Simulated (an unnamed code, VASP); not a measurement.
**BaO: VASP beside the unnamed code**

Wanted: the spread between two codes on one cell, functional and k mesh.

Calculated with the unnamed code; plane waves, with VASP 6.6.1 beside it; single point at PBEsol.

The database entry behind the starting cell differs from later determinations by our own check (0.1 to 0.3 % short, probably kX units), so it need not match the best structure at ambient conditions.

**1. The structure**

It takes space group Fm-3m (No. 225, cubic). Conventional cell: a = 5.523 Å, b = 5.523 Å, c = 5.523 Å, α = 90.00°, β = 90.00°, γ = 90.00°. Nearest to Ba lie 6 O at 2.76 Å. Nearest to O lie 6 Ba at 2.76 Å. Farther neighbours and most contacts between anions are not listed.

Structure file:

```cif
data_structure
_symmetry_space_group_name_H-M 'Fm-3m'
_symmetry_Int_Tables_number 225
_cell_length_a 5.5230
_cell_length_b 5.5230
_cell_length_c 5.5230
_cell_angle_alpha 90.000
_cell_angle_beta 90.000
_cell_angle_gamma 90.000
_cell_volume 168.47
loop_
_atom_site_label
_atom_site_type_symbol
_atom_site_symmetry_multiplicity
_atom_site_Wyckoff_symbol
_atom_site_fract_x
_atom_site_fract_y
_atom_site_fract_z
_atom_site_occupancy
Ba1 Ba 4 a 0.00000 0.00000 0.00000 1
O1 O 4 b 0.50000 0.00000 0.00000 1
```

**2. VASP: single point, PBEsol**

A single point gives forces, pressure and levels at one fixed geometry, so differences don't come from the geometry; what else differs is listed under the comparison.

Lines of VASP's logs that name or quote its potential files are left out.

Contents of INCAR:

```
SYSTEM = BaO
PREC = Accurate
ENCUT = 520
EDIFF = 1E-05
NELM = 100
ISMEAR = 0
SIGMA = 0.05
LREAL = .FALSE.
ALGO = Normal
GGA = PS
NBANDS = 14
LORBIT = 11
LWAVE = .FALSE.
LCHARG = .FALSE.
KPAR = 4
```

Contents of POSCAR:

```
BaO
1.0
    0.0000000000      2.7615000000      2.7615000000
    2.7615000000      0.0000000000      2.7615000000
    2.7615000000      2.7615000000      0.0000000000
Ba O
1 1
Direct
    0.0000000000      0.0000000000      0.0000000000
    0.5000000000      0.5000000000      0.5000000000
```

Contents of KPOINTS:

```
Automatic mesh
0
Gamma
6 6 6
0 0 0
```

The projector-augmented-wave data sets are Ba_sv and O (PBE family, release 64).

Run with:

```console
$ mpirun -np 4 vasp_std
```

Numbers of over 12 decimals in the logs are rounded to 6 here.

Log:

```text
[banner, memory and clock lines left out]
running    4 mpi-ranks, on    1 nodes
 distrk:  each k-point on    1 cores,    4 groups
 distr:  one band on    1 cores,    1 groups

 POSCAR found type information on POSCAR BaO
 POSCAR found :  2 types and       2 ions
|                                                                             |
|               ----> ADVICE to this user running VASP <----                  |
|                                                                             |
|     You enforced a specific xc type in the INCAR file but a different       |
|     [... a line on the potential file left out ...]
|     I HOPE YOU KNOW WHAT YOU ARE DOING!                                     |
|                                                                             |

 LDA part: xc-table for (Slater+PW92), standard interpolation
 POSCAR, INCAR and KPOINTS ok, starting setup
 FFT: planning ... GRIDC
 FFT: planning ... GRID_SOFT
 FFT: planning ... GRID
 WAVECAR not read
 entering main loop
       N       E                     dE             d eps       ncg     rms          rms(c)
DAV:   1     0.780367786085E+02    0.78037E+02   -0.79816E+03   448   0.106E+03
DAV:   2    -0.105935858200E+02   -0.88630E+02   -0.77691E+02   634   0.205E+02
DAV:   3    -0.147003263830E+02   -0.41067E+01   -0.40677E+01   528   0.457E+01
DAV:   4    -0.147620506942E+02   -0.61724E-01   -0.61711E-01   526   0.545E+00
DAV:   5    -0.147638616380E+02   -0.18109E-02   -0.18108E-02   558   0.811E-01    0.908E+00
DAV:   6    -0.126717238840E+02    0.20921E+01   -0.83119E+00   454   0.221E+01    0.634E+00
DAV:   7    -0.124393778203E+02    0.23235E+00   -0.69571E-01   528   0.659E+00    0.225E+00
DAV:   8    -0.123982360396E+02    0.41142E-01   -0.97993E-02   532   0.312E+00    0.535E-01
DAV:   9    -0.123985734987E+02   -0.33746E-03   -0.78882E-03   528   0.805E-01    0.177E-01
DAV:  10    -0.123991829174E+02   -0.60942E-03   -0.16021E-03   472   0.323E-01    0.461E-02
DAV:  11    -0.123991444184E+02    0.38499E-04   -0.13722E-04   526   0.114E-01    0.234E-02
DAV:  12    -0.123991458846E+02   -0.14662E-05   -0.11969E-05   404   0.307E-02
   1 F= -.12399146E+02 E0= -.12399146E+02  d E =-.127685E-19
```

Hardware: 4 MPI ranks of AMD EPYC 9R45 (Zen 5), shared host.

From OUTCAR (step 2):

```text
ion  position               nearest neighbor table
   1  0.000  0.000  0.000-   2 2.76   2 2.76   2 2.76   2 2.76   2 2.76   2 2.76
   2  0.500  0.500  0.500-   1 2.76   1 2.76   1 2.76   1 2.76   1 2.76   1 2.76

  LATTYP: Found a face centered cubic cell.
 ALAT       =     5.5230000000

 Subroutine GETGRP returns: Found 48 space group operations
 (whereof 48 operations were pure point group operations)

The static configuration has the point symmetry O_h .

 Found     16 irreducible k-points:

   k-points           NKPTS =     16   k-points in BZ     NKDIM =     16   number of bands    NBANDS=     14

   dimension x,y,z NGX =    30 NGY =   30 NGZ =   30
   dimension x,y,z NGXF=    60 NGYF=   60 NGZF=   60

   ENCUT  =  520.0 eV  38.22 Ry    6.18 a.u.   7.26  7.26  7.26*2*pi/ulx,y,z

   NELECT =      16.0000    total number of electrons

 k-points in reciprocal lattice and weights: Automatic mesh
   0.00000000  0.00000000  0.00000000       0.005
   0.16666667  0.00000000  0.00000000       0.037
   0.33333333  0.00000000  0.00000000       0.037
   0.50000000  0.00000000  0.00000000       0.019
   0.16666667  0.16666667  0.00000000       0.028
   0.33333333  0.16666667  0.00000000       0.111
   0.50000000  0.16666667  0.00000000       0.111
  -0.33333333  0.16666667  0.00000000       0.111
  -0.16666667  0.16666667  0.00000000       0.056
[...]
-0.33333333  0.33333333  0.16666667       0.111
  -0.33333333  0.50000000  0.16666667       0.056

 average (electrostatic) potential at core
       1 -35.7049       2 -70.8131

 E-fermi :   2.0750

 k-point     1 :       0.0000    0.0000    0.0000
  band No.  band energies     occupation
    ...
      4      -8.5478      2.00000
      5      -8.5478      2.00000
      6       1.3908      2.00000
      7       1.3908      2.00000
      8       1.3908      2.00000
      9       5.1685      0.00000
     10       6.3940      0.00000
     11       6.3940      0.00000
     12       6.3940      0.00000
     13       8.7047      0.00000
    ...

 k-point     2 :       0.1667    0.0000    0.0000
  band No.  band energies     occupation
    ...
      4      -8.5800      2.00000
      5      -8.5800      2.00000
      6       0.8260      2.00000
      7       1.0476      2.00000
      8       1.0476      2.00000
      9       6.0800      0.00000
     10       6.4092      0.00000
     11       6.9109      0.00000
     12       6.9109      0.00000
     13       9.4032      0.00000
    ...

 k-point     3 :       0.3333    0.0000    0.0000
  band No.  band energies     occupation
    ...
      4      -8.6421      2.00000
      5      -8.6421      2.00000
      6       0.0108      2.00000
      7       0.4718      2.00000
      8       0.4718      2.00000
      9       6.3210      0.00000
     10       8.1587      0.00000
     11       8.1587      0.00000
     12       8.5737      0.00000
     13      10.9637      0.00000
    ...

  Total        0.1145373      0.1145373      0.1145373      0.0000000     -0.0000000      0.0000000
  in kB        4.3570480      4.3570480      4.3570480      0.0000000     -0.0000000      0.0000000
  external PRESSURE =       4.3570480 kB  Pullay stress =       0.0000000 kB

  energy-cutoff  :      520.00
  volume of cell :       42.12
      direct lattice vectors                 reciprocal lattice vectors
     0.000000000  2.761500000  2.761500000    -0.181061018  0.181061018  0.181061018
     2.761500000  0.000000000  2.761500000     0.181061018 -0.181061018  0.181061018
     2.761500000  2.761500000  0.000000000     0.181061018  0.181061018 -0.181061018

 POSITION                                       TOTAL-FORCE (eV/Angst)
 -----------------------------------------------------------------------------------
      0.00000      0.00000      0.00000         0.000000     -0.000000      0.000000
      2.76150      2.76150      2.76150        -0.000000      0.000000     -0.000000
 -----------------------------------------------------------------------------------
    total drift:                                0.000000      0.000000      0.000000

  FREE ENERGIE OF THE ION-ELECTRON SYSTEM (eV)
  ---------------------------------------------------
  free  energy   TOTEN  =       -12.3991458846 eV

  energy  without entropy=      -12.3991458846  energy(sigma->0) =      -12.39914588

 total charge
# of ion       s       p       d       tot
------------------------------------------
    1        2.014   5.611   0.348   7.973
    2        1.555   3.362   0.000   4.917
--------------------------------------------------
tot          3.569   8.973   0.348  12.889

[... 3 further parts left out ...]
```

The run ends at a pressure of 0.44 GPa.

**3. The unnamed code: single point, PBEsol**

The unnamed code runs on its default PAW (the set named soft_2) files.

The same cell, functional, mesh and smearing now go to the unnamed code, which takes its cutoff from its data sets.

Contents of input.yaml:

```yaml
crystal:
  lattice:
    - [0.0, 2.7615, 2.7615]
    - [2.7615, 0.0, 2.7615]
    - [2.7615, 2.7615, 0.0]
  atoms:
    - { symbol: Ba, position: [0.0, 0.0, 0.0] }
    - { symbol: O, position: [0.5, 0.5, 0.5] }
hamiltonian:
  xc: pbesol
  pseudopotentials: { kind: paw }
kpoints:
  mp_grid: { grid: [6, 6, 6] }
scf:
  occupations: { method: gaussian, width: 0.05 }
  n_extra_bands: 4
output:
  forces: true
  stress: true
  eigenvalues: true
  write_density: true
  write_potential: true
  elf: true
  volumetric_format: npy
```

Run with:

```console
$ dft run input.yaml --threads 2 --pin off --max-ram 4608MiB --backend cpu --events-out ev --progress --plain --runs-dir out
```

Log:

```text
scf.n_extra_bands = 4 over 8 filled bands (N_el = 16.0): the run solves 12 bands
Engine: dft, aarch64-unknown-linux-gnu
Pseudopotentials: kind: paw
Pseudopotential: Ba, paw, valence charge 10, recommended cutoff 420 eV (normal), Ba.paw
Pseudopotential: O, paw, valence charge 6, recommended cutoff 420 eV (normal), O.paw
Functional definition: PBEsol
  exchange = pbesol_x
  correlation = pbesol_c
Crystal: 2 atoms, lattice volume = 42.118 Å³
Basis set: ecut = 420 eV, 869 PW (Γ), exchange–correlation on 54×54×54 points (8 copies of the dense FFT grid, shifted against one another)
Bands: 12, of which v1, the nominal top of the filled ones, is band 8 counted from 1 (7 counted from 0)
Symmetry: 48 space group operations
Space group: Fm-3m (ITA 225), of the structure as read, at distance tolerance 3.5e-5 Å
k-points: 16 of 216
Non-local potential: Ba, projectors of the file, l = 0: 3, l = 1: 2, l = 2: 2, l = 3: 2
Non-local potential: O, projectors of the file, l = 0: 2, l = 1: 2, l = 2: 1
PAW form: soft (Blöchl's): semilocal exchange-correlation on the pseudo side does not see the compensation charge
PAW frozen core: Ba, regenerated for the run's functional, and the local potential with it (the file was generated under x = pbe(κ = 0.804, μ = 0.219515), c = pbe(β = 0.066725))
PAW frozen core: O, regenerated for the run's functional, and the local potential with it (the file was generated under x = pbe(κ = 0.804, μ = 0.219515), c = pbe(β = 0.066725))
PAW one-centre angular grid: Ba, 194 points (default); XC on 64 Gauss nodes
PAW one-centre angular grid: O, 110 points (default); XC on 64 Gauss nodes
Initial density: superposition of atomic densities (neutral atoms: chi_scale 0, normalization atom), corrected by the library's trained network
Initial wavefunctions: pseudopotential atomic-orbital guess
Functional: x = pbesol(κ = 0.804, μ = 0.123457), c = pbesol(β = 0.046)
SCF iter   1: F=—  HF=-6426.103408 eV  |F-HF|=—  |Δ(HF+E_count)|=         —  Δρ=1.38e-2  dr2=8.03e-2  ethr=1.77e-3  ⟨swp⟩=7.9  Hψ=1522  notcnv=0
preconditioner: auto → none  [insulator: Δε(μ)=1.677 eV  Ē_g=13.124 eV  σ=0.050 eV  W_gap=1.00  n_scr=14 (ndim 8)  ℏωp=21.4 eV  f_vac=0.000  D(μ)=0.00/eV (n_scr^D=0)  ε∞_Penn≈3.7]
SCF iter   2: F=—  HF=-6426.086028 eV  |F-HF|=—  |Δ(HF+E_count)|=   1.74e-2  Δρ=2.57e-3  dr2=3.77e-3  ethr=5.02e-4  ⟨swp⟩=2.6  Hψ=448  notcnv=0
SCF iter   3: F=—  HF=-6426.085497 eV  |F-HF|=—  |Δ(HF+E_count)|=   5.31e-4  Δρ=5.86e-4  dr2=5.89e-5  ethr=2.35e-5  ⟨swp⟩=2.0  Hψ=237  notcnv=0
SCF iter   4: F=—  HF=-6426.085510 eV  |F-HF|=—  |Δ(HF+E_count)|=   1.36e-5  Δρ=1.72e-4  dr2=1.42e-5  ethr=3.68e-7  ⟨swp⟩=2.1  Hψ=249  notcnv=0
iter 5 did not close the SCF: its close was put off for the readings that it lacked (scf_convergence_deferred on its scf_iter line)
SCF iter   5: F=-6426.085508 eV  HF=-6426.085508 eV  |F-HF|=8.24e-8  |Δ(HF+E_count)|=   2.41e-6  Δρ=1.47e-5  dr2=9.62e-8  ethr=8.87e-8  ⟨swp⟩=2.1  Hψ=243  notcnv=0
SCF iter   6: F=-6426.085508 eV  HF=-6426.085508 eV  |F-HF|=2.51e-9  |Δ(HF+E_count)|=   1.90e-8  Δρ=2.72e-6  dr2=3.20e-9  ethr=6.01e-10  ⟨swp⟩=7.4  Hψ=1373  notcnv=0
SCF 1 converged in 6 iterations: F = -6426.085508 eV  dr2 = 3.20e-9
  greatest PAW one-centre occupation: 0.955 electrons in one spin orbital (limit 2), on the Ba atom at site 0 (counted from 0), in its partial waves of l = 0
SCF converged after 6 iterations
Free energy (F): -6426.085508 eV
Harris-Foulkes:  -6426.085508 eV  (|F-HF|=2.51e-9)
Internal energy: -6426.085508 eV  (E = F + TS)
E sigma→0 (E₀):  -6426.085508 eV
Fermi energy:    9.486561 eV
--- Per-component energies (eV) ---
  E_band       = -15.141921
  E_kinetic    = 344.067961
  E_local      = -557.400205  (includes V_loc(G=0)·N_el)
  E_nonlocal   = 106.647612
  E_hartree    = 197.399024
  E_xc         = -241.398484
  E_vxc        = -231.290075  (∫ρ·V_xc dr)
  E_paw        = -5292.267587  (= ΣΔE_a)
  E_vpaw       = -71.966391  (= ΣTr[D̂ρ^β])
  E_aug_tail   = 0.002362  (compensation charges beyond the density's cutoff)
  E_ewald      = -983.322913
  E_core_change = 0.186721  (= ΣΔE_core)
  E_smearing   = -0.000000  (= −TS)
  E_closure    = -0.000000  (closes the sum)
  Σ components = -6426.085508   (vs F -6426.085508, Δ=0.00e0)
--- Forces (eV/Å), atoms counted from 1 ---
  atom   1  Ba    -0.00000000     0.00000000     0.00000000
  atom   2  O      0.00000000    -0.00000000    -0.00000000
  max |Σ_I F_I| component: 3.98e-29 eV/Å
--- Stress (GPa, compression-positive) ---
       -1.348931       0.000000      -0.000000
        0.000000      -1.348931       0.000000
       -0.000000       0.000000      -1.348931
  P = ⅓ Tr σ = -1.3489 GPa (-13.489 kbar)
--- Band table (eV; the first three rows and the last of 16) ---
  k-point 0: bands = [... 4 lower, -1.6946, 8.0475, 8.0475, 8.0475, 11.9886, 13.2269, 13.2269, 13.2269]
  k-point 1: bands = [... 4 lower, -1.7265, 7.5294, 7.7433, 7.7433, 12.8153, 13.1861, 13.6941, 13.6941]
  k-point 2: bands = [... 4 lower, -1.7882, 6.7760, 7.2236, 7.2236, 13.0294, 14.8728, 14.8728, 15.1921]
  k-point 15: bands = [... 4 lower, -1.9077, 7.3936, 8.2507, 8.4056, 11.6893, 14.4938, 15.2574, 17.7871]
```

It took 1.3 s on 2 threads of Arm Neoverse N1, shared host; peak memory 0.27 GiB; 2 s of CPU time.

The column dr2 measures how far the density is from self-consistency, as an energy; F and HF (Harris–Foulkes) agree once it is small.

The run ends at a pressure of -1.35 GPa.

**4. Comparison**

Known differences besides the potentials themselves: the cutoff is 420 eV in the unnamed code and 520 eV in VASP; the unnamed code makes its cores anew for this functional, VASP keeps those of its PBE data sets; VASP leaves aspherical gradient terms in its spheres out (LASPH is not set), the unnamed code keeps them. Total energies have different zeros and are not compared.

The two programs side by side:

| quantity | unnamed code | VASP | difference |
| --- | --- | --- | --- |
| pressure (GPa) | -1.35 | 0.44 | -1.78 |
| pressure without the unnamed code's Pulay correction (GPa) | -1.65 | 0.44 | -2.09 |
| gap on the k mesh (eV) | 1.905 | 1.837 | +0.068 |

A gap on the mesh is an upper bound, since the band edges may lie between its points. The unnamed code's pressure holds a Pulay correction of 0.31 GPa; VASP's holds none.

**5. Further runs**

Further runs change the set-up of one program: the unnamed code's method, potentials or start, or VASP's data sets, cutoff or form of LDA. The table gives the unnamed code less VASP for each quantity, since a change that brings one quantity closer may part another.

| run | pressure (GPa) | gap on the k mesh (eV) | pressure without the unnamed code's Pulay correction (GPa) |
| --- | --- | --- | --- |
| as above | -1.8 | 0.068 | -2.1 |
| cores kept as stored | -1.8 | 0.065 | -2.1 |
| unnamed code's all-electron LAPW method | -1.8 | 0.067 |  |
| unnamed code's larger PAW set (cutoff 900 eV) | -1.8 | 0.072 |  |
| norm-conserving potentials (cutoff 1143 eV) | -1.9 | 0.080 |  |

Wall times of the further runs, in the table's order: the unnamed code 0.94 s, the unnamed code 4.8 s, the unnamed code 2.2 s and the unnamed code 2.6 s, on 2 threads of Arm Neoverse N1, shared host.

**6. Outcome**

```yaml
difference_in_pressure_single_point_pbesol: -1.8 GPa
difference_in_gap_on_the_k_mesh_single_point_pbesol: 0.068 eV
```

In words: The difference in pressure is -1.8 GPa (single point, PBEsol), beyond the 1 GPa picked in this series as the mark of a large difference. For single point, PBEsol, no further run moves any of the tabulated differences by more than a quarter of its size. How closely two codes agree says nothing of how well the functional describes the real material.

[Lines on the potential files, build, host, timing and source positions are cut from VASP's logs without a mark.]

[Logs are printed without paths, hosts, clocks, repeated set-up lines and the standing remarks that a program may print on its own settings, such as how far it seeks lower states.]

[Hosts, paths, dates, database ids (printed as entryN), source tags and the programs' standing remarks are cut or masked in the printed files.]
